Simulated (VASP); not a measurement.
# YRh (Pm-3m) in VASP: relaxation of the atoms with r2SCAN

Aim: the relaxation of the atoms of YRh with r2SCAN.

Program: VASP 6.6.1. These are calculated values, not measurements. Logs are shortened: lines on timing, memory, paths and dates and some standing lists are left out, and cuts for length are marked.

## (1) The cell of the first run

Symmetry: Pm-3m, No. 221, cubic system. Conventional cell: a = 3.238 Å, b = 3.238 Å, c = 3.238 Å, α = 90.00°, β = 90.00°, γ = 90.00°. Y (site symmetry m-3m) has 8 Rh at 2.80 Å and 6 Y at 3.24 Å within 3.7 Å. Rh (site symmetry m-3m) has 8 Y at 2.80 Å and 6 Rh at 3.24 Å within 3.7 Å.

## (2) Relaxation of the atoms, r2SCAN

The input, POSCAR:

```
YRh
1.0
    3.2376205361      0.0000000000      0.0000000000
    0.0000000000      3.2376205361      0.0000000000
    0.0000000000      0.0000000000      3.2376205361
Y Rh
1 1
Direct
    0.5000000000      0.5000000000      0.5000000000
    0.0000000000      0.0000000000      0.0000000000
```

The input, INCAR.step1:

```
SYSTEM = YRh
ALGO     = Normal         ! electronic algorithm
EDIFF    = 1E-4           ! SCF threshold, eV
ENCUT    = 520            ! plane-wave cutoff, eV
GGA      = PE             ! functional
ISMEAR   = -1             ! smearing method
LASPH    = .TRUE.         ! aspherical terms in the spheres
LCHARG   = .FALSE.        ! write CHGCAR
LREAL    = .FALSE.        ! projectors in reciprocal space
LWAVE    = .TRUE.         ! write WAVECAR
NELM     = 100            ! most SCF steps
PREC     = Accurate       ! precision mode
SIGMA    = 0.05           ! smearing width, eV
```

The input, INCAR.step2:

```
SYSTEM = YRh
ALGO     = Normal         ! electronic algorithm
EDIFF    = 1E-7           ! SCF threshold, eV
EDIFFG   = -0.01          ! ionic threshold
ENCUT    = 520            ! plane-wave cutoff, eV
IBRION   = 2              ! ionic algorithm
ISIF     = 2              ! what is computed and relaxed
ISMEAR   = -1             ! smearing method
ISTART   = 1            
LASPH    = .TRUE.         ! aspherical terms in the spheres
LCHARG   = .FALSE.        ! write CHGCAR
LMIXTAU  = .TRUE.       
LREAL    = .FALSE.        ! projectors in reciprocal space
LWAVE    = .FALSE.        ! write WAVECAR
METAGGA  = R2SCAN         ! meta-GGA
NELM     = 100            ! most SCF steps
NSW      = 50             ! ionic steps
PREC     = Accurate       ! precision mode
SIGMA    = 0.05           ! smearing width, eV
```

The input, KPOINTS:

```
k-points
0
G
  11 11 11
  0 0 0
```

Potentials or basis: VASP PAW PBE potentials, release 64 (Y_sv, Rh_pv).

Launch:

```bash
$ cat potpaw_PBE.64/Y_sv/POTCAR potpaw_PBE.64/Rh_pv/POTCAR > POTCAR
$ cp INCAR.step1 INCAR
$ mpirun -np 1 vasp_std > vasp.out
$ cp INCAR.step2 INCAR
$ mpirun -np 1 vasp_std > vasp.out
```

OUTCAR:

```text
SYSTEM = YRh
   EDIFF = 1E-7
   EDIFFG = -0.01
   ENCUT = 520
   IBRION = 2
   ISIF = 2
   ISMEAR = -1
   ISTART = 1
   LASPH = .TRUE.
   LREAL = .FALSE.
   METAGGA = R2SCAN
   NELM = 100
   NSW = 50
   PREC = Accurate

 ion  position               nearest neighbor table
   1  0.500  0.500  0.500-   2 2.80   2 2.80   2 2.80   2 2.80   2 2.80   2 2.80   2 2.80   2 2.80

   2  0.000  0.000  0.000-   1 2.80   1 2.80   1 2.80   1 2.80   1 2.80   1 2.80   1 2.80   1 2.80

  LATTYP: Found a simple cubic cell.
 ALAT       =     3.2376205361

  Lattice vectors:

 A1 = (   3.2376205361,   0.0000000000,   0.0000000000)
 A2 = (   0.0000000000,   3.2376205361,   0.0000000000)
 A3 = (   0.0000000000,   0.0000000000,   3.2376205361)

Analysis of symmetry for initial positions (statically):
=====================================================================
 Subroutine PRICEL returns:
 Original cell was already a primitive cell.

 Routine SETGRP: Setting up the symmetry group for a
 simple cubic supercell.

 Subroutine GETGRP returns: Found 48 space group operations
 (whereof 48 operations were pure point group operations)
 out of a pool of 48 trial point group operations.

The static configuration has the point symmetry O_h .

Analysis of symmetry for dynamics (positions and initial velocities):
=====================================================================
 Subroutine PRICEL returns:
 Original cell was already a primitive cell.

 Routine SETGRP: Setting up the symmetry group for a
 simple cubic supercell.

 Subroutine GETGRP returns: Found 48 space group operations
 (whereof 48 operations were pure point group operations)
 out of a pool of 48 trial point group operations.

The dynamic configuration has the point symmetry O_h .

 Subroutine INISYM returns: Found 48 space group operations
 (whereof 48 operations are pure point group operations),
 and found     1 'primitive' translations

----------------------------------------------------------------------------------------

                                     Primitive cell

  volume of cell :      33.9373

  direct lattice vectors                    reciprocal lattice vectors
     3.237620536  0.000000000  0.000000000     0.308868809  0.000000000  0.000000000
     0.000000000  3.237620536  0.000000000     0.000000000  0.308868809  0.000000000
     0.000000000  0.000000000  3.237620536     0.000000000  0.000000000  0.308868809

  length of vectors
     3.237620536  3.237620536  3.237620536     0.308868809  0.308868809  0.308868809

  position of ions in fractional coordinates (direct lattice)
     0.500000000  0.500000000  0.500000000
     0.000000000  0.000000000  0.000000000

  ion indices of the primitive-cell ions
   primitive index   ion index
                 1           1
                 2           2

----------------------------------------------------------------------------------------

 KPOINTS: k-points

Automatic generation of k-mesh.
 Grid dimensions read from file:
 generate k-points for:   11   11   11

 Generating k-lattice:

  Cartesian coordinates                     Fractional coordinates (reciprocal lattice)
     0.028078983  0.000000000  0.000000000     0.090909091  0.000000000  0.000000000
     0.000000000  0.028078983  0.000000000     0.000000000  0.090909091  0.000000000
     0.000000000  0.000000000  0.028078983     0.000000000  0.000000000  0.090909091

  Length of vectors
     0.028078983  0.028078983  0.028078983

  Shift w.r.t. Gamma in fractional coordinates (k-lattice)
     0.000000000  0.000000000  0.000000000

 Subroutine IBZKPT returns following result:
 ===========================================

 Found     56 irreducible k-points:

 Following reciprocal coordinates:
            Coordinates               Weight
  0.000000  0.000000  0.000000      1.000000
  0.090909  0.000000  0.000000      6.000000
  0.181818  0.000000  0.000000      6.000000
  0.272727  0.000000  0.000000      6.000000
  0.363636  0.000000  0.000000      6.000000
  0.454545  0.000000  0.000000      6.000000
[... 16 lines left out ...]
  0.181818  0.090909  0.090909     24.000000
  0.272727  0.090909  0.090909     24.000000
 [... further k-points ...]
   k-points           NKPTS =     56   k-points in BZ     NKDIM =     56   number of bands    NBANDS=     17
   number of dos      NEDOS =    301   number of ions     NIONS =      2
   total plane-waves  NPLWV =  13824
   dimension x,y,z NGX =    24 NGY =   24 NGZ =   24
   dimension x,y,z NGXF=    48 NGYF=   48 NGZF=   48
   ions per type =               1   1
   NGX,Y,Z   is equivalent  to a cutoff of  12.32, 12.32, 12.32 a.u.
   NGXF,Y,Z  is equivalent  to a cutoff of  24.65, 24.65, 24.65 a.u.
 SYSTEM =  YRh
   PREC   = accura    normal or accurate (medium, high low for compatibility)
   ISTART =      1    job   : 0-new  1-cont  2-samecut
   ICHARG =      0    charge: 1-file 2-atom 10-const
   ISPIN  =      1    spin polarized calculation?
   LNONCOLLINEAR =      F non collinear calculations
   LSORBIT =      F    spin-orbit coupling
   LASPH  =      T    aspherical Exc in radial PAW
   ENCUT  =  520.0 eV  38.22 Ry    6.18 a.u.   6.02  6.02  6.02*2*pi/ulx,y,z
   NELM   =    100;   NELMIN=  2; NELMDL=  0     # of ELM steps
   EDIFF  = 0.1E-06   stopping-criterion for ELM
   LREAL  =      F    real-space projection
   EDIFFG = -.1E-01   stopping-criterion for IOM
   NSW    =     50    number of steps for IOM
   IBRION =      2    ionic relax: 0-MD 1-quasi-New 2-CG
   NFREE  =      1    steps in history (QN), initial steepest desc. (CG)
   ISIF   =      2    stress and relaxation
   ISYM   =      2    0-nonsym 1-usesym 2-fastsym
   POTIM  = 0.5000    time-step for ionic-motion
   TEBEG  =    0.0;   TEEND  =   0.0 temperature during run
   PSTRESS=    0.0 pullay stress
   NELECT =      26.0000    total number of electrons
   NUPDOWN=      -1.0000    fix difference up-down
   EMIN   =  10.00;   EMAX   =-10.00  energy-range for DOS
   EFERMI =   0.00;   METHOD = LEGACY
   ISMEAR =    -1;   SIGMA  =   0.05  broadening in eV -4-tet -1-fermi 0-gaus
   EFERMI_NEDOS =   21; number of points for ismear=-14 and -15
   IALGO  =     38    algorithm
   IMIX   =      4    mixing-type and parameters
     AMIX     =   0.40;   BMIX     =  1.00
     AMIX_MAG =   1.60;   BMIX_MAG =  1.00
  volume/ion in A,a.u.               =      16.97       114.51
  Fermi-wavevector in a.u.,A,eV,Ry     =   1.497982  2.830776 30.530804  2.243951
  Thomas-Fermi vector in A             =   2.609800
   LORBIT       =      0    0 simple, 1 ext, 2 COOP (PROOUT), +10 PAW based schemes
   METAGGA = R2SCAN    functional components
   LHFCALC =     F    Hartree Fock is set to
   AEXX    =    0.0000 exact exchange contribution
   IVDW    =     0    specifies the selected vdW correction
   LEPSILON=     F    determine dielectric tensor
   LRPA    =     F    only Hartree local field effects (RPA)
 conjugate gradient relaxation of ions
 non-spin polarized calculation
  energy-cutoff  :      520.00
  volume of cell :       33.94
 maximum number of plane-waves:       931
   NGX = 13   NGY = 13   NGZ = 13

 number of electron      26.0000009 magnetization

 Free energy of the ion-electron system (eV)
  ---------------------------------------------------
  ext. energy  EPLUGINS =         0.00000000
  ---------------------------------------------------
  free energy    TOTEN  =       -45.79159520 eV

  energy without entropy =      -45.78673899  energy(sigma->0) =      -45.78916710

 E-fermi :   8.4625     XC(G=0): -13.4409

 val. band max:        8.3408452708   @ k =   0.4545   0.3636   0.0000
 cond. band min:       8.4756255443   @ k =   0.4545   0.4545   0.1818
 fundamental gap:      0.1347802735
 Fermi energy:         8.4625240154

 k-point     1 :       0.0000    0.0000    0.0000
  band No.  band energies     occupation
      1     -39.3193      2.00000
      2     -39.3193      2.00000
      3     -39.3193      2.00000
      4     -35.1045      2.00000
      5     -14.1803      2.00000
      6     -14.1803      2.00000
[... 9 lines left out ...]
     16      15.4638      0.00000
     17      15.4638      0.00000

 k-point     2 :       0.0909    0.0000    0.0000
  band No.  band energies     occupation
      1     -39.3264      2.00000
      2     -39.3187      2.00000
      3     -39.3187      2.00000
      4     -35.0948      2.00000
      5     -14.2600      2.00000
      6     -14.1773      2.00000
[... 9 lines left out ...]
     16      14.6234      0.00000
     17      14.6234      0.00000

 k-point     3 :       0.1818    0.0000    0.0000
  band No.  band energies     occupation
      1     -39.3455      2.00000
      2     -39.3173      2.00000
      3     -39.3173      2.00000
      4     -35.0690      2.00000
      5     -14.4678      2.00000
      6     -14.1692      2.00000
[... 9 lines left out ...]
     16      13.3467      0.00000
     17      13.3467      0.00000

 k-point     4 :       0.2727    0.0000    0.0000
  band No.  band energies     occupation
      1     -39.3704      2.00000
      2     -39.3154      2.00000
      3     -39.3154      2.00000
      4     -35.0350      2.00000
      5     -14.7285      2.00000
      6     -14.1585      2.00000
[... 9 lines left out ...]
     16      12.2431      0.00000
     17      12.2431      0.00000
[... 343 lines left out ...]
      1     -39.3281      2.00000
      2     -39.3236      2.00000
      3     -39.3236      2.00000
      4     -35.0770      2.00000
      5     -14.2753      2.00000
      6     -14.2387      2.00000
[... 9 lines left out ...]
     16      13.1738      0.00000
     17      14.4956      0.00000

 k-point    23 :       0.1818    0.0909    0.0909
  band No.  band energies     occupation
      1     -39.3441      2.00000
      2     -39.3239      2.00000
      3     -39.3221      2.00000
      4     -35.0536      2.00000
      5     -14.4563      2.00000
      6     -14.2427      2.00000
[... 9 lines left out ...]
     16      12.3450      0.00000
     17      13.2231      0.00000

 k-point    24 :       0.2727    0.0909    0.0909
  band No.  band energies     occupation
      1     -39.3677      2.00000
      2     -39.3215      2.00000
      3     -39.3201      2.00000
      4     -35.0230      2.00000
      5     -14.7076      2.00000
      6     -14.2230      2.00000
[... 9 lines left out ...]
     16      11.9913      0.00000
     17      12.1399      0.00000

 [... further k-points ...]

------------------------ aborting loop because EDIFF is reached ----------------------------------------

  FORCE on cell =-STRESS in cart. coord.  units (eV):
  Direction    XX          YY          ZZ          XY          YZ          ZX
  --------------------------------------------------------------------------------------
  -------------------------------------------------------------------------------------
  Total        5.7164290      5.7164290      5.7164290     -0.0000000      0.0000000     -0.0000000
  in kB      269.8718303    269.8718303    269.8718303     -0.0000000      0.0000000     -0.0000000
  external PRESSURE =     269.8718303 kB  Pullay stress =       0.0000000 kB

 VOLUME and BASIS-vectors are now :
 -----------------------------------------------------------------------------
  energy-cutoff  :      520.00
  volume of cell :       33.94
      direct lattice vectors                 reciprocal lattice vectors
     3.237620536  0.000000000  0.000000000     0.308868809  0.000000000  0.000000000
     0.000000000  3.237620536  0.000000000     0.000000000  0.308868809  0.000000000
     0.000000000  0.000000000  3.237620536     0.000000000  0.000000000  0.308868809

 POSITION                                       TOTAL-FORCE (eV/Angst)
 -----------------------------------------------------------------------------------
      1.61881      1.61881      1.61881         0.000000      0.000000      0.000000
      0.00000      0.00000      0.00000         0.000000      0.000000      0.000000
 -----------------------------------------------------------------------------------
    total drift:                                0.000000      0.000000     -0.000000

  FREE ENERGIE OF THE ION-ELECTRON SYSTEM (eV)
  ---------------------------------------------------
  free  energy   TOTEN  =       -45.7915952006 eV

  energy  without entropy=      -45.7867389931  energy(sigma->0) =      -45.78916710

 reached required accuracy - stopping structural energy minimisation
```

Run time: 68 s. Hardware: 1 thread of Intel Xeon Platinum 8259CL at 2.50GHz (Skylake/Cascade Lake), shared host; peak memory 0.18 GiB.

Results:

```yaml
Free_energy: -45.7916 eV
Pressure_after_relaxing: 27.0 GPa
Band_gap_on_the_k_mesh: zero (bands 13 and 14 overlap by 0.67 eV)
```

Final structure:
```xyz
2
Lattice="3.2376 0.0000 0.0000 0.0000 3.2376 0.0000 0.0000 0.0000 3.2376" Properties=species:S:1:pos:R:3 pbc="T T T"
Y     1.6188    1.6188    1.6188
Rh    0.0000    0.0000    0.0000
```

Levels at points of the mesh, in eV from the Fermi level:
| k point | band 9 | band 10 | band 11 | band 12 | band 13 | band 14 | band 15 | band 16 | band 17 |
| --- | --- | --- | --- | --- | --- | --- | --- | --- | --- |
| (0.00, 0.00, 0.00) | -5.17 | -5.17 | -2.29 | -2.29 | -2.29 | 2.62 | 2.62 | 7.00 | 7.00 |

Caveat: the relaxation stopped at its first step, so nothing moved; the PAW data sets were made with another functional, which shifts forces and pressure a little.
